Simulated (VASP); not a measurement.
# BiTeBr in VASP: single point with PBEsol

Aim: the single point of BiTeBr with PBEsol.

Everything below comes from runs of VASP 6.6.1. Logs are shortened: lines on timing, memory, paths and dates and some standing lists are left out, and cuts for length are marked.

## Step 1: The cell of the first run

The cell holds a slab with vacuum, 3 atoms: a = 4.200 Å, b = 4.200 Å, c = 18.595 Å, α = 90.00°, β = 90.00°, γ = 120.00°.

## Step 2: Single point, PBEsol, non-collinear spin, zero start, spin-orbit coupling

INCAR

```
PREC = Accurate
ENCUT = 520
EDIFF = 1E-7
ISMEAR = -1
SIGMA = 0.02
LREAL = False
LASPH = True
NELM = 150
ALGO = Normal
ISIF = 2
LWAVE = False
LCHARG = False
LNONCOLLINEAR = True
MAGMOM = 0 0 0 0 0 0 0 0 0
LORBIT = 11
LSORBIT = True
GGA_COMPAT = False
LORBMOM = True
LDIPOL = True
IDIPOL = 3
DIPOL = 0.5 0.5 0.501
GGA = PS
NBANDS = 41
```

KPOINTS

```
regular mesh
0
Gamma
  6 6 1
```

POSCAR

```
BiTeBr
1.0
    4.1995041319     -0.0000000003      0.0000000000
   -2.0997520657      3.6368772616      0.0000000000
    0.0000000000      0.0000000000     18.5945854769
Te Bi Br
1 1 1
Direct
    0.3333333333      0.6666666667      0.5973546848
    0.0000000000      0.0000000000      0.5020433709
    0.6666666667      0.3333333333      0.4039782373
```

Potentials or basis: VASP PAW PBE potentials, release 64 (Te, Bi_d, Br).

Launch:

```console
cat potpaw_PBE.64/Te/POTCAR potpaw_PBE.64/Bi_d/POTCAR potpaw_PBE.64/Br/POTCAR > POTCAR
mpirun -np 1 vasp_ncl > vasp.out
```

OUTCAR:

```text
PREC = Accurate
   ENCUT = 520
   EDIFF = 1E-7
   ISMEAR = -1
   LREAL = False
   LASPH = True
   NELM = 150
   ISIF = 2
   LNONCOLLINEAR = True
   LORBIT = 11
   LSORBIT = True
   GGA = PS

 ion  position               nearest neighbor table
   1  0.333  0.667  0.597-   2 3.00   2 3.00   2 3.00
   2  0.000  0.000  0.502-   1 3.00   1 3.00   1 3.00   3 3.03   3 3.03   3 3.03
   3  0.667  0.333  0.404-   2 3.03   2 3.03   2 3.03

  LATTYP: Found a hexagonal cell.
 ALAT       =     4.1995041319
 C/A-ratio  =     4.4278050200

  Lattice vectors:

 A1 = (   4.1995041319,  -0.0000000003,   0.0000000000)
 A2 = (  -2.0997520657,   3.6368772616,   0.0000000000)
 A3 = (   0.0000000000,   0.0000000000,  18.5945854769)

Analysis of symmetry for initial positions (statically):
=====================================================================
 Subroutine PRICEL returns:
 Original cell was already a primitive cell.

 Routine SETGRP: Setting up the symmetry group for a
 hexagonal supercell.

 Subroutine GETGRP returns: Found  6 space group operations
 (whereof  6 operations were pure point group operations)
 out of a pool of 24 trial point group operations.

The static configuration has the point symmetry C_3v.

Analysis of symmetry for dynamics (positions and initial velocities):
=====================================================================
 Subroutine PRICEL returns:
 Original cell was already a primitive cell.

 Routine SETGRP: Setting up the symmetry group for a
 hexagonal supercell.

 Subroutine GETGRP returns: Found  6 space group operations
 (whereof  6 operations were pure point group operations)
 out of a pool of 24 trial point group operations.

The dynamic configuration has the point symmetry C_3v.

Analysis of structural, dynamic, and magnetic symmetry:
=====================================================================
 Subroutine PRICEL returns:
 Original cell was already a primitive cell.

 Routine SETGRP: Setting up the symmetry group for a
 hexagonal supercell.

 Subroutine GETGRP returns: Found  6 space group operations
 (whereof  6 operations were pure point group operations)
 out of a pool of 24 trial point group operations.

The overall configuration has the point symmetry C_3v.

 Subroutine INISYM returns: Found  6 space group operations
 (whereof  6 operations are pure point group operations),
 and found     1 'primitive' translations

----------------------------------------------------------------------------------------

                                     Primitive cell

  volume of cell :     283.9966

  direct lattice vectors                    reciprocal lattice vectors
     4.199504132 -0.000000000  0.000000000     0.238123352  0.137480581  0.000000000
    -2.099752066  3.636877262  0.000000000     0.000000000  0.274961163  0.000000000
     0.000000000  0.000000000 18.594585477     0.000000000  0.000000000  0.053779096

  length of vectors
     4.199504132  4.199504132 18.594585477     0.274961163  0.274961163  0.053779096

  position of ions in fractional coordinates (direct lattice)
     0.333333333  0.666666667  0.597354685
     0.000000000  0.000000000  0.502043371
     0.666666667  0.333333333  0.403978237

  ion indices of the primitive-cell ions
   primitive index   ion index
                 1           1
                 2           2
                 3           3

----------------------------------------------------------------------------------------

 KPOINTS: regular mesh

Automatic generation of k-mesh.
 Grid dimensions read from file:
 generate k-points for:    6    6    1

 Generating k-lattice:

  Cartesian coordinates                     Fractional coordinates (reciprocal lattice)
[... 88 lines left out ...]

 dipolmoment           0.000000      0.000000     -0.069225 electrons x Angstroem

 Free energy of the ion-electron system (eV)
  ---------------------------------------------------
  ext. energy  EPLUGINS =         0.00000000
  ---------------------------------------------------
  free energy    TOTEN  =       -11.78068519 eV

  energy without entropy =      -11.78068519  energy(sigma->0) =      -11.78068519

 E-fermi :  -2.0188     XC(G=0):  -3.6931

 val. band max:       -2.4361328327   @ k =   0.0000   0.0000   0.0000
 cond. band min:      -1.4770186777   @ k =   0.0000   0.0000   0.0000
 fundamental gap:      0.9591141550
 Fermi energy:        -2.0187747342

 k-point     1 :       0.0000    0.0000    0.0000
  band No.  band energies     occupation
      1     -26.4818      1.00000
      2     -26.4818      1.00000
      3     -26.4713      1.00000
      4     -26.4713      1.00000
      5     -23.5271      1.00000
      6     -23.5271      1.00000
[... 419 lines left out ...]
     39       5.0954      0.00000
     40       5.1367      0.00000
 [bands above 40 left out]

------------------------ aborting loop because EDIFF is reached ----------------------------------------

 vacuum level on the upper side and lower side of the slab       (xc-potential included)        -0.407         0.372

  FORCE on cell =-STRESS in cart. coord.  units (eV):
  Direction    XX          YY          ZZ          XY          YZ          ZX
  --------------------------------------------------------------------------------------
  -------------------------------------------------------------------------------------
  Total        0.8148557      0.8148557      0.4119830     -0.0000000      0.0000000     -0.0000000
  in kB        4.5970384      4.5970384      2.3242171     -0.0000000      0.0000000     -0.0000000
  external PRESSURE =       3.8394313 kB  Pullay stress =       0.0000000 kB

 VOLUME and BASIS-vectors are now :
 -----------------------------------------------------------------------------
  energy-cutoff  :      520.00
  volume of cell :      284.00
      direct lattice vectors                 reciprocal lattice vectors
     4.199504132 -0.000000000  0.000000000     0.238123352  0.137480581  0.000000000
    -2.099752066  3.636877262  0.000000000     0.000000000  0.274961163  0.000000000
     0.000000000  0.000000000 18.594585477     0.000000000  0.000000000  0.053779096

 POSITION                                       TOTAL-FORCE (eV/Angst)
 -----------------------------------------------------------------------------------
     -0.00000      2.42458     11.10756         0.000000      0.000000      0.140163
      0.00000      0.00000      9.33529        -0.000000     -0.000000     -0.039446
      2.09975      1.21229      7.51181         0.000000     -0.000000     -0.100716
 -----------------------------------------------------------------------------------
    total drift:                                0.000000     -0.000000      0.001029

  FREE ENERGIE OF THE ION-ELECTRON SYSTEM (eV)
  ---------------------------------------------------
  free  energy   TOTEN  =       -11.7806851933 eV

  energy  without entropy=      -11.7806851932  energy(sigma->0) =      -11.78068519

 vacuum level on the upper side and lower side of the slab         2.966         3.782

 orbital moment (x)

 # of ion     p       d       tot
 ----------------------------------------
  1         0.000  -0.000   0.000
  2         0.000   0.000   0.000
  3        -0.000   0.000  -0.000
 ----------------------------------------
            0.000   0.000   0.000

 orbital moment (y)

 # of ion     p       d       tot
 ----------------------------------------
  1        -0.000   0.000  -0.000
  2         0.000  -0.000  -0.000
  3         0.000  -0.000   0.000
 ----------------------------------------
            0.000  -0.000   0.000

 orbital moment (z)

 # of ion     p       d       tot
 ----------------------------------------
  1         0.000   0.000   0.000
  2         0.000   0.000   0.000
  3         0.000  -0.000  -0.000
 ----------------------------------------
            0.000   0.000   0.000

 Spin-Orbit-Coupling matrix elements

 Ion:    1  E_soc:     -0.2213654
 l=   1
     0.0000000    -0.0370586    -0.0366185
    -0.0370586     0.0000000    -0.0370586
    -0.0366185    -0.0370586     0.0000000
 l=   2
     0.0000000     0.0000013     0.0000000     0.0000013     0.0000005
     0.0000013     0.0000000     0.0000150     0.0000173     0.0000013
     0.0000000     0.0000150     0.0000000     0.0000150     0.0000000
     0.0000013     0.0000173     0.0000150     0.0000000     0.0000013
     0.0000005     0.0000013     0.0000000     0.0000013     0.0000000
 l=   3
     0.0000000     0.0000000     0.0000000     0.0000000     0.0000000     0.0000000     0.0000000
     0.0000000     0.0000000     0.0000000     0.0000000     0.0000000     0.0000000     0.0000000
     0.0000000     0.0000000     0.0000000     0.0000000     0.0000000     0.0000000     0.0000000
     0.0000000     0.0000000     0.0000000     0.0000000     0.0000000     0.0000000     0.0000000
[... 29 lines left out ...]
 l=   2
     0.0000000     0.0000013     0.0000000     0.0000013     0.0000048
     0.0000013     0.0000000     0.0000035     0.0000012     0.0000013
     0.0000000     0.0000035     0.0000000     0.0000035     0.0000000
     0.0000013     0.0000012     0.0000035     0.0000000     0.0000013
     0.0000048     0.0000013     0.0000000     0.0000013     0.0000000
 l=   3
     0.0000000     0.0000000     0.0000000     0.0000000     0.0000000     0.0000000     0.0000000
     0.0000000     0.0000000     0.0000000     0.0000000     0.0000000     0.0000000     0.0000000
     0.0000000     0.0000000     0.0000000     0.0000000     0.0000000     0.0000000     0.0000000
     0.0000000     0.0000000     0.0000000     0.0000000     0.0000000     0.0000000     0.0000000
     0.0000000     0.0000000     0.0000000     0.0000000     0.0000000     0.0000000     0.0000000
     0.0000000     0.0000000     0.0000000     0.0000000     0.0000000     0.0000000     0.0000000
     0.0000000     0.0000000     0.0000000     0.0000000     0.0000000     0.0000000     0.0000000

 total charge

# of ion       s       p       d       tot
------------------------------------------
    1        1.395   1.949   0.021   3.365
    2        1.612   1.094   9.963  12.669
    3        1.613   3.189   0.013   4.815
--------------------------------------------------
tot          4.620   6.232   9.997  20.849

 magnetization (x)

# of ion       s       p       d       tot
------------------------------------------
    1        0.000   0.000   0.000   0.000
    2        0.000  -0.000   0.000   0.000
    3       -0.000  -0.000   0.000  -0.000
--------------------------------------------------
tot          0.000  -0.000   0.000  -0.000

 magnetization (y)

# of ion       s       p       d       tot
------------------------------------------
    1       -0.000   0.000   0.000   0.000
    2       -0.000   0.000   0.000   0.000
    3       -0.000   0.000   0.000  -0.000
--------------------------------------------------
tot         -0.000   0.000   0.000   0.000

 magnetization (z)

# of ion       s       p       d       tot
------------------------------------------
    1        0.000   0.000   0.000   0.000
    2        0.000   0.000  -0.000   0.000
    3       -0.000  -0.000   0.000  -0.000
--------------------------------------------------
tot          0.000   0.000  -0.000   0.000
```

It took 9.6 min on 1 thread of AMD EPYC 7R43 (Zen 3), shared host; peak memory 0.97 GiB.

Results:

| Item | Value |
| --- | --- |
| Free energy | -11.7807 eV |
| Largest force | 0.140 eV/Å |
| Net moment | 0.00 μB per cell |
| Valence electrons inside the program's atomic spheres | Te 3.37; Bi 12.67; Br 4.82 |

Forces on the atoms (eV/Å):
```
Te   0.000  0.000  0.140
Bi   0.000  0.000 -0.039
Br   0.000  0.000 -0.101
```

Moments on the atoms (μB; x, y, z):
```
Te  0.00 0.00 0.00
Bi  0.00 0.00 0.00
Br  0.00 0.00 0.00
```

Caveat: the PAW data sets were made with another functional, which shifts forces and pressure a little.
